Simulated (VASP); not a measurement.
# Interstitial O in SnO2 (Cassiterite), part 7 of 11

Wanted: what interstitial O costs in SnO2 (Cassiterite) and how the lattice relaxes round it. The start is a cell from a database of measured crystal structures.

VASP 6.6.1, plane waves and PAW; the level of theory is named at each step.

So far. Step 7 (The defect cell): The run ended after 46 ionic steps, 4.459 eV below its first step, once the forces on the free atoms met EDIFFG = -0.03. Step 7 (The defect cell): After the relaxation O lies 1.15 Å from the centre of its site, and its nearest atoms are 1 O at 1.49 Å.

## Step 8: Relaxing the defect

This step: PBEsol, spin-polarised, with small moments to start from; plane waves and PAW (Sn, O) (VASP 6.6.1).

This cell carries charge -1, set by NELECT and balanced by a uniform background.

INCAR reads:

```
SYSTEM = Sn24O49
PREC = Normal
ENCUT = 400
EDIFF = 1E-05
NELM = 120
ISMEAR = 0
SIGMA = 0.05
LREAL = Auto
ALGO = Fast
GGA = PS
NELECT = 391
NBANDS = 248
ISPIN = 2
MAGMOM = 0 0 0 0 0 0 0 0 0 0 0 0 0 0 0 0 0 0 0 0 0 0 0 0 0 0 0 0 0 0 0.6 0 0 0 0 0 0 0 0 0 0 0 0 0 0 0 0 0 0.6 0 0 0 0 0 0 0 0 0 0 0 0.6 0 0 0 0 0 0 0 0 0 0 0 0.6
LORBIT = 11
LWAVE = True
LCHARG = .FALSE.
NCORE = 8
LASPH = .TRUE.
IBRION = 2
NSW = 50
ISIF = 2
EDIFFG = -0.03
POTIM = 0.4
MAXMIX = 40
ISYM = 0
```

POSCAR reads:

```
Sn24O49
1.0
    9.5441685338      0.0000000000      0.0000000000
    0.0000000000      9.5441685338      0.0000000000
    0.0000000000      0.0000000000      9.6589442523
Sn O
24 49
Direct
    0.2510862700      0.2525825800      0.1676929800
    0.2500000000      0.2500000000      0.5000000000
    0.2500000000      0.2500000000      0.8333333300
    0.2500000000      0.7500000000      0.1666666700
    0.2500000000      0.7500000000      0.5000000000
    0.2500000000      0.7500000000      0.8333333300
    0.7475422400      0.2491915700      0.1666919600
    0.7500000000      0.2500000000      0.5000000000
    0.7500000000      0.2500000000      0.8333333300
    0.7500000000      0.7500000000      0.1666666700
    0.7500000000      0.7500000000      0.5000000000
    0.7500000000      0.7500000000      0.8333333300
    0.9983843300      0.9948196400      0.0005201300
    0.0000000000      0.0000000000      0.3333333300
    0.0000000000      0.0000000000      0.6666666700
    0.0003001300      0.5001118600      0.9984274900
    0.0000000000      0.5000000000      0.3333333300
    0.0000000000      0.5000000000      0.6666666700
    0.5000000000      0.0000000000      0.0000000000
    0.5000000000      0.0000000000      0.3333333300
    0.5000000000      0.0000000000      0.6666666700
    0.5000000000      0.5000000000      0.0000000000
    0.5000000000      0.5000000000      0.3333333300
    0.5000000000      0.5000000000      0.6666666700
    0.4032115100      0.0967884900      0.1666666700
    0.4032115100      0.0967884900      0.5000000000
    0.4032115100      0.0967884900      0.8333333300
    0.4032115100      0.5967884900      0.1666666700
    0.4032115100      0.5967884900      0.5000000000
    0.4032115100      0.5967884900      0.8333333300
    0.9059657900      0.0975946900      0.1663721400
    0.9032115100      0.0967884900      0.5000000000
    0.9027756800      0.0968922200      0.8289063000
    0.9032115100      0.5967884900      0.1666666700
    0.9032115100      0.5967884900      0.5000000000
    0.9032115100      0.5967884900      0.8333333300
    0.3467884900      0.3467884900      0.0000000000
    0.3467884900      0.3467884900      0.3333333300
    0.3467884900      0.3467884900      0.6666666700
    0.3467884900      0.8467884900      0.0000000000
    0.3467884900      0.8467884900      0.3333333300
    0.3467884900      0.8467884900      0.6666666700
    0.8428572000      0.3486397800      0.9973887800
    0.8451979100      0.3456942600      0.3349856900
    0.8467884900      0.3467884900      0.6666666700
    0.8467884900      0.8467884900      0.0000000000
    0.8467884900      0.8467884900      0.3333333300
    0.8467884900      0.8467884900      0.6666666700
    0.0983963900      0.4018886400      0.1659568500
    0.0967884900      0.4032115100      0.5000000000
    0.0994079200      0.4013556100      0.8300532300
    0.0967884900      0.9032115100      0.1666666700
    0.0967884900      0.9032115100      0.5000000000
    0.0967884900      0.9032115100      0.8333333300
    0.5967884900      0.4032115100      0.1666666700
    0.5967884900      0.4032115100      0.5000000000
    0.5967884900      0.4032115100      0.8333333300
    0.5967884900      0.9032115100      0.1666666700
    0.5967884900      0.9032115100      0.5000000000
    0.5967884900      0.9032115100      0.8333333300
    0.1547612400      0.1537180800      0.9971045900
    0.1622376500      0.1559784100      0.3297947600
    0.1532115100      0.1532115100      0.6666666700
    0.1532115100      0.6532115100      0.0000000000
    0.1532115100      0.6532115100      0.3333333300
    0.1532115100      0.6532115100      0.6666666700
    0.6532115100      0.1532115100      0.0000000000
    0.6532115100      0.1532115100      0.3333333300
    0.6532115100      0.1532115100      0.6666666700
    0.6532115100      0.6532115100      0.0000000000
    0.6532115100      0.6532115100      0.3333333300
    0.6532115100      0.6532115100      0.6666666700
    0.9986232800      0.2493496800      0.0822968000
```

KPOINTS reads:

```
Automatic mesh
0
Gamma
1 1 1
0 0 0
```

PAW data sets: Sn and O (PBE family, release 64).

Launch:

```console
> mpirun -np 8 vasp_gam
```

The program printed:

```text
[... set-up lines as in an earlier step ...]
 entering main loop
       N       E                     dE             d eps       ncg     rms          rms(c)
DAV:   1     0.370872909677E+04    0.37087E+04   -0.19011E+05  1008   0.125E+03
DAV:   2    -0.122435391314E+03   -0.38312E+04   -0.36583E+04  1400   0.339E+02
DAV:   3    -0.531862899230E+03   -0.40943E+03   -0.40293E+03  1160   0.118E+02
DAV:   4    -0.542322608291E+03   -0.10460E+02   -0.10370E+02  1208   0.198E+01
DAV:   5    -0.542586885692E+03   -0.26428E+00   -0.26340E+00  1192   0.303E+00BRMIX: very serious problems
 the old and the new charge density differ
 old charge density:   390.00000 new  391.00002
    0.538E+01
RMM:   6    -0.477414012844E+03    0.65173E+02   -0.25429E+02   992   0.270E+01    0.238E+01
RMM:   7    -0.475149117424E+03    0.22649E+01   -0.34108E+01   994   0.878E+00    0.164E+01
RMM:   8    -0.474752921123E+03    0.39620E+00   -0.66004E+00  1002   0.380E+00    0.108E+01
RMM:   9    -0.473094818211E+03    0.16581E+01   -0.29494E+00   992   0.360E+00    0.922E+00
[...]
RMM:  16    -0.473282566798E+03   -0.19446E-03   -0.23852E-03  1124   0.744E-02    0.648E-02
RMM:  17    -0.473282584883E+03   -0.18085E-04   -0.30270E-04  1025   0.302E-02    0.446E-02
RMM:  18    -0.473282592472E+03   -0.75889E-05   -0.94298E-05   906   0.176E-02
   1 F= -.47328259E+03 E0= -.47328052E+03  d E =-.473283E+03  mag=     2.9929
[... from here on, the cycles between the ionic steps are left out ...]
   2 F= -.47406662E+03 E0= -.47406662E+03  d E =-.784023E+00  mag=     3.0005
   5 F= -.47445559E+03 E0= -.47444582E+03  d E =-.374329E+00  mag=     2.9187
   9 F= -.47477768E+03 E0= -.47476195E+03  d E =-.155321E+00  mag=     2.3873
  13 F= -.47491330E+03 E0= -.47490038E+03  d E =-.567735E-01  mag=     2.3254
  17 F= -.47503886E+03 E0= -.47502521E+03  d E =-.665003E-01  mag=     2.2007
  21 F= -.47513228E+03 E0= -.47511820E+03  d E =-.433358E-01  mag=     2.0504
  25 F= -.47520229E+03 E0= -.47518819E+03  d E =-.195092E-01  mag=     1.9969
  29 F= -.47522502E+03 E0= -.47521093E+03  d E =-.718559E-02  mag=     2.0376
  33 F= -.47523364E+03 E0= -.47521975E+03  d E =-.360345E-02  mag=     2.1398
  37 F= -.47524018E+03 E0= -.47522645E+03  d E =-.348178E-02  mag=     2.1826
  41 F= -.47524477E+03 E0= -.47523107E+03  d E =-.180865E-02  mag=     2.1904
  45 F= -.47525064E+03 E0= -.47523700E+03  d E =-.193412E-02  mag=     2.2042
  49 F= -.47525454E+03 E0= -.47524093E+03  d E =-.957506E-03  mag=     2.2117
  50 F= -.47525464E+03 E0= -.47524104E+03  d E =-.106390E-02  mag=     2.2117
[...]
writing wavefunctions
```

Wall time 18 min (8 MPI ranks of Intel Xeon Platinum 8488C (Sapphire Rapids), shared host); peak memory 1.4 GiB.

Parts of OUTCAR (step 8):

```text
 ion  position               nearest neighbor table
   1  0.251  0.253  0.168-  62 2.01  49 2.04  38 2.05  37 2.07  25 2.08  61 2.11  73 2.55   2 3.21
                             3 3.23  23 3.71  22 3.72  17 3.73  16 3.74  20 3.74  19 3.75  14 3.76
   2  0.250  0.250  0.500-  62 2.05  50 2.07  26 2.07  38 2.07  39 2.07  63 2.07   1 3.21   3 3.22
                            23 3.74  24 3.74  14 3.74  15 3.74  17 3.74  18 3.74  20 3.74  21 3.74
   3  0.250  0.250  0.833-  51 2.04  61 2.04  27 2.07  39 2.07  63 2.07  37 2.07   2 3.22   1 3.23
                            16 3.73  21 3.74  24 3.74  15 3.74  18 3.74  22 3.74  19 3.74
   4  0.250  0.750  0.167-  28 2.07  52 2.07  41 2.07  65 2.07  64 2.07  40 2.07   5 3.22   6 3.22
                            13 3.72  20 3.74  23 3.74  14 3.74  17 3.74  22 3.74  19 3.74  16 3.74
   5  0.250  0.750  0.500-  29 2.07  53 2.07  42 2.07  41 2.07  65 2.07  66 2.07   4 3.22   6 3.22
                            23 3.74  24 3.74  14 3.74  15 3.74  17 3.74  18 3.74  20 3.74  21 3.74
   6  0.250  0.750  0.833-  30 2.07  54 2.07  42 2.07  66 2.07  64 2.07  40 2.07   5 3.22   4 3.22
                            13 3.72  16 3.73  21 3.74  24 3.74  15 3.74  18 3.74  22 3.74  19 3.74
   7  0.748  0.249  0.167-  55 2.06  68 2.06  67 2.06  44 2.09  31 2.09  43 2.10  73 2.53   8 3.22
                             9 3.22  20 3.72  19 3.72  23 3.73  22 3.73  14 3.75
   8  0.750  0.250  0.500-  44 2.05  32 2.07  56 2.07  45 2.07  68 2.07  69 2.07   7 3.22   9 3.22
[...]
72  0.653  0.653  0.667-  24 2.07  12 2.07  11 2.07
  73  0.999  0.249  0.082-  31 1.88  49 1.92  61 1.93  43 1.94  16 2.53   7 2.53   1 2.55  13 2.55

 spin component 1
 k-point     1 :       0.0000    0.0000    0.0000
  band No.  band energies     occupation
    ...
    194       3.7638      1.00000
    195       3.8106      1.00000
    196       3.8932      1.00000
    197       4.7865      0.60588
    198       7.9209      0.00000
    199       7.9462      0.00000
    200       8.0192      0.00000
    201       8.0427      0.00000
    202       8.3031      0.00000
    203       8.3153      0.00000
    ...

 spin component 2
 k-point     1 :       0.0000    0.0000    0.0000
  band No.  band energies     occupation
    ...
    190       3.2621      1.00000
    191       3.2893      1.00000
    192       3.3977      1.00000
    193       3.8020      1.00000
    194       3.8899      1.00000
    195       4.8055      0.39412
    196       5.1600      0.00000
    197       5.3638      0.00000
    198       7.9720      0.00000
    199       7.9749      0.00000
    ...

  Total       -8.6416291     -8.6693433     -0.7053872      1.5740144      0.0498528      0.3078826
  in kB      -15.7362173    -15.7866843     -1.2844947      2.8662458      0.0907808      0.5606474
  external PRESSURE =     -10.9357988 kB  Pullay stress =       0.0000000 kB

 POSITION                                       TOTAL-FORCE (eV/Angst)
 -----------------------------------------------------------------------------------
      2.40905      2.38185      1.61800         0.017572      0.002404     -0.020403
      2.36963      2.36704      4.81939         0.002753     -0.010809      0.021381
      2.41102      2.38647      8.02358        -0.006982     -0.012558     -0.011160
      2.37661      7.14581      1.61411        -0.005848      0.001775      0.016234
      2.39008      7.18459      4.83237        -0.004135      0.010398      0.020481
      2.37142      7.15445      8.04575        -0.014321      0.020437     -0.009348
      7.14018      2.36518      1.60118         0.007844      0.000839     -0.024595
      7.16933      2.40139      4.82000         0.011255     -0.012472      0.010552
      7.11382      2.37668      8.02983         0.002610     -0.005021      0.033190
      7.16111      7.13629      1.60865         0.003993      0.004182      0.004517
      7.14139      7.14594      4.83464        -0.005306      0.014536      0.012594
      7.15896      7.13206      8.04868        -0.001385      0.011441     -0.002892
      9.52289      9.51742      0.01445         0.006265     -0.028794     -0.027723
      9.52284      9.52650      3.22519         0.020162      0.006662      0.003523
[...]
-----------------------------------------------------------------------------------
    total drift:                                0.081454     -0.042507     -0.007217

  FREE ENERGIE OF THE ION-ELECTRON SYSTEM (eV)
  ---------------------------------------------------
  free  energy   TOTEN  =      -475.2546426587 eV

  energy  without entropy=     -475.2274325711  energy(sigma->0) =     -475.24103761

 magnetization (x)
# of ion       s       p       d       tot
------------------------------------------
    1        0.000  -0.012  -0.001  -0.013
    2        0.005   0.000   0.000   0.005
    3        0.004  -0.003  -0.001   0.001
    4        0.005  -0.000  -0.000   0.005
    5        0.005   0.001   0.001   0.007
    6        0.005   0.000   0.000   0.005
    7        0.004  -0.004  -0.002  -0.002
    8        0.005   0.000  -0.000   0.005
    9        0.004  -0.001   0.001   0.004
   10        0.005  -0.000  -0.000   0.005
   11        0.005   0.000   0.000   0.006
   12        0.005   0.000   0.000   0.005
   13        0.004  -0.004  -0.001  -0.001
[...]
--------------------------------------------------
tot          0.183   1.705  -0.001   1.887

[... 5 parts as in an earlier step ...]

[... 5 further parts left out ...]
[key lines of the parts left out:]
E-fermi :   4.7960
```

Step by step (22 of 50):

| step | energy less that of the first step (eV) | largest force (eV/Å) |
| --- | --- | --- |
| 1 | 0.0000 | 2.4574 |
| 3 | -0.7987 | 1.2798 |
| 6 | -1.3322 | 0.4342 |
| 8 | -1.4698 | 0.4453 |
| 10 | -1.5727 | 0.4141 |
| 13 | -1.6307 | 0.5877 |
| 15 | -1.6898 | 0.7722 |
| 17 | -1.7563 | 0.4590 |
| 20 | -1.8307 | 0.3582 |
| 22 | -1.8766 | 0.3062 |
| 24 | -1.9177 | 0.1783 |
| 27 | -1.9352 | 0.1411 |
| 29 | -1.9424 | 0.1059 |
| 31 | -1.9474 | 0.1108 |
| 34 | -1.9539 | 0.1030 |
| 36 | -1.9566 | 0.0914 |
| 38 | -1.9577 | 0.0931 |
| 41 | -1.9622 | 0.0786 |
| 43 | -1.9648 | 0.0628 |
| 45 | -1.9680 | 0.0712 |
| 48 | -1.9710 | 0.0487 |
| 50 | -1.9721 | 0.0405 |

The atoms that moved most (Å):

| atom | dx | dy | dz | length |
| --- | --- | --- | --- | --- |
| O49 | 0.314 | 0.309 | 0.155 | 0.467 |
| O73 | 0.228 | 0.334 | -0.175 | 0.441 |
| O43 | -0.230 | 0.182 | -0.002 | 0.293 |
| O61 | 0.179 | -0.220 | -0.006 | 0.284 |
| O31 | -0.187 | -0.171 | 0.016 | 0.254 |
| O62 | -0.136 | -0.002 | 0.004 | 0.137 |
| O65 | -0.047 | 0.071 | 0.030 | 0.091 |
| O33 | 0.023 | 0.045 | 0.075 | 0.090 |

The run used up its steps with a largest force of 0.04 eV/Å at its last finished step, so it is continued.

(Continued in part 8 of 11.)

[Lines on the potential files, build, host, timing and source positions are cut from VASP's logs without a mark.]

[Logs are printed without paths, hosts, clocks, repeated set-up lines and the standing remarks that a program may print on its own settings, such as how far it seeks lower states.]

[Hosts, paths, dates, database ids (printed as entryN), source tags and the programs' standing remarks are cut or masked in the printed files.]

[In band tables of VASP the shares of atoms and orbitals are scaled to a sum of 1 inside the atoms' spheres.]

[Runs that stopped without an error message from VASP are left out.]
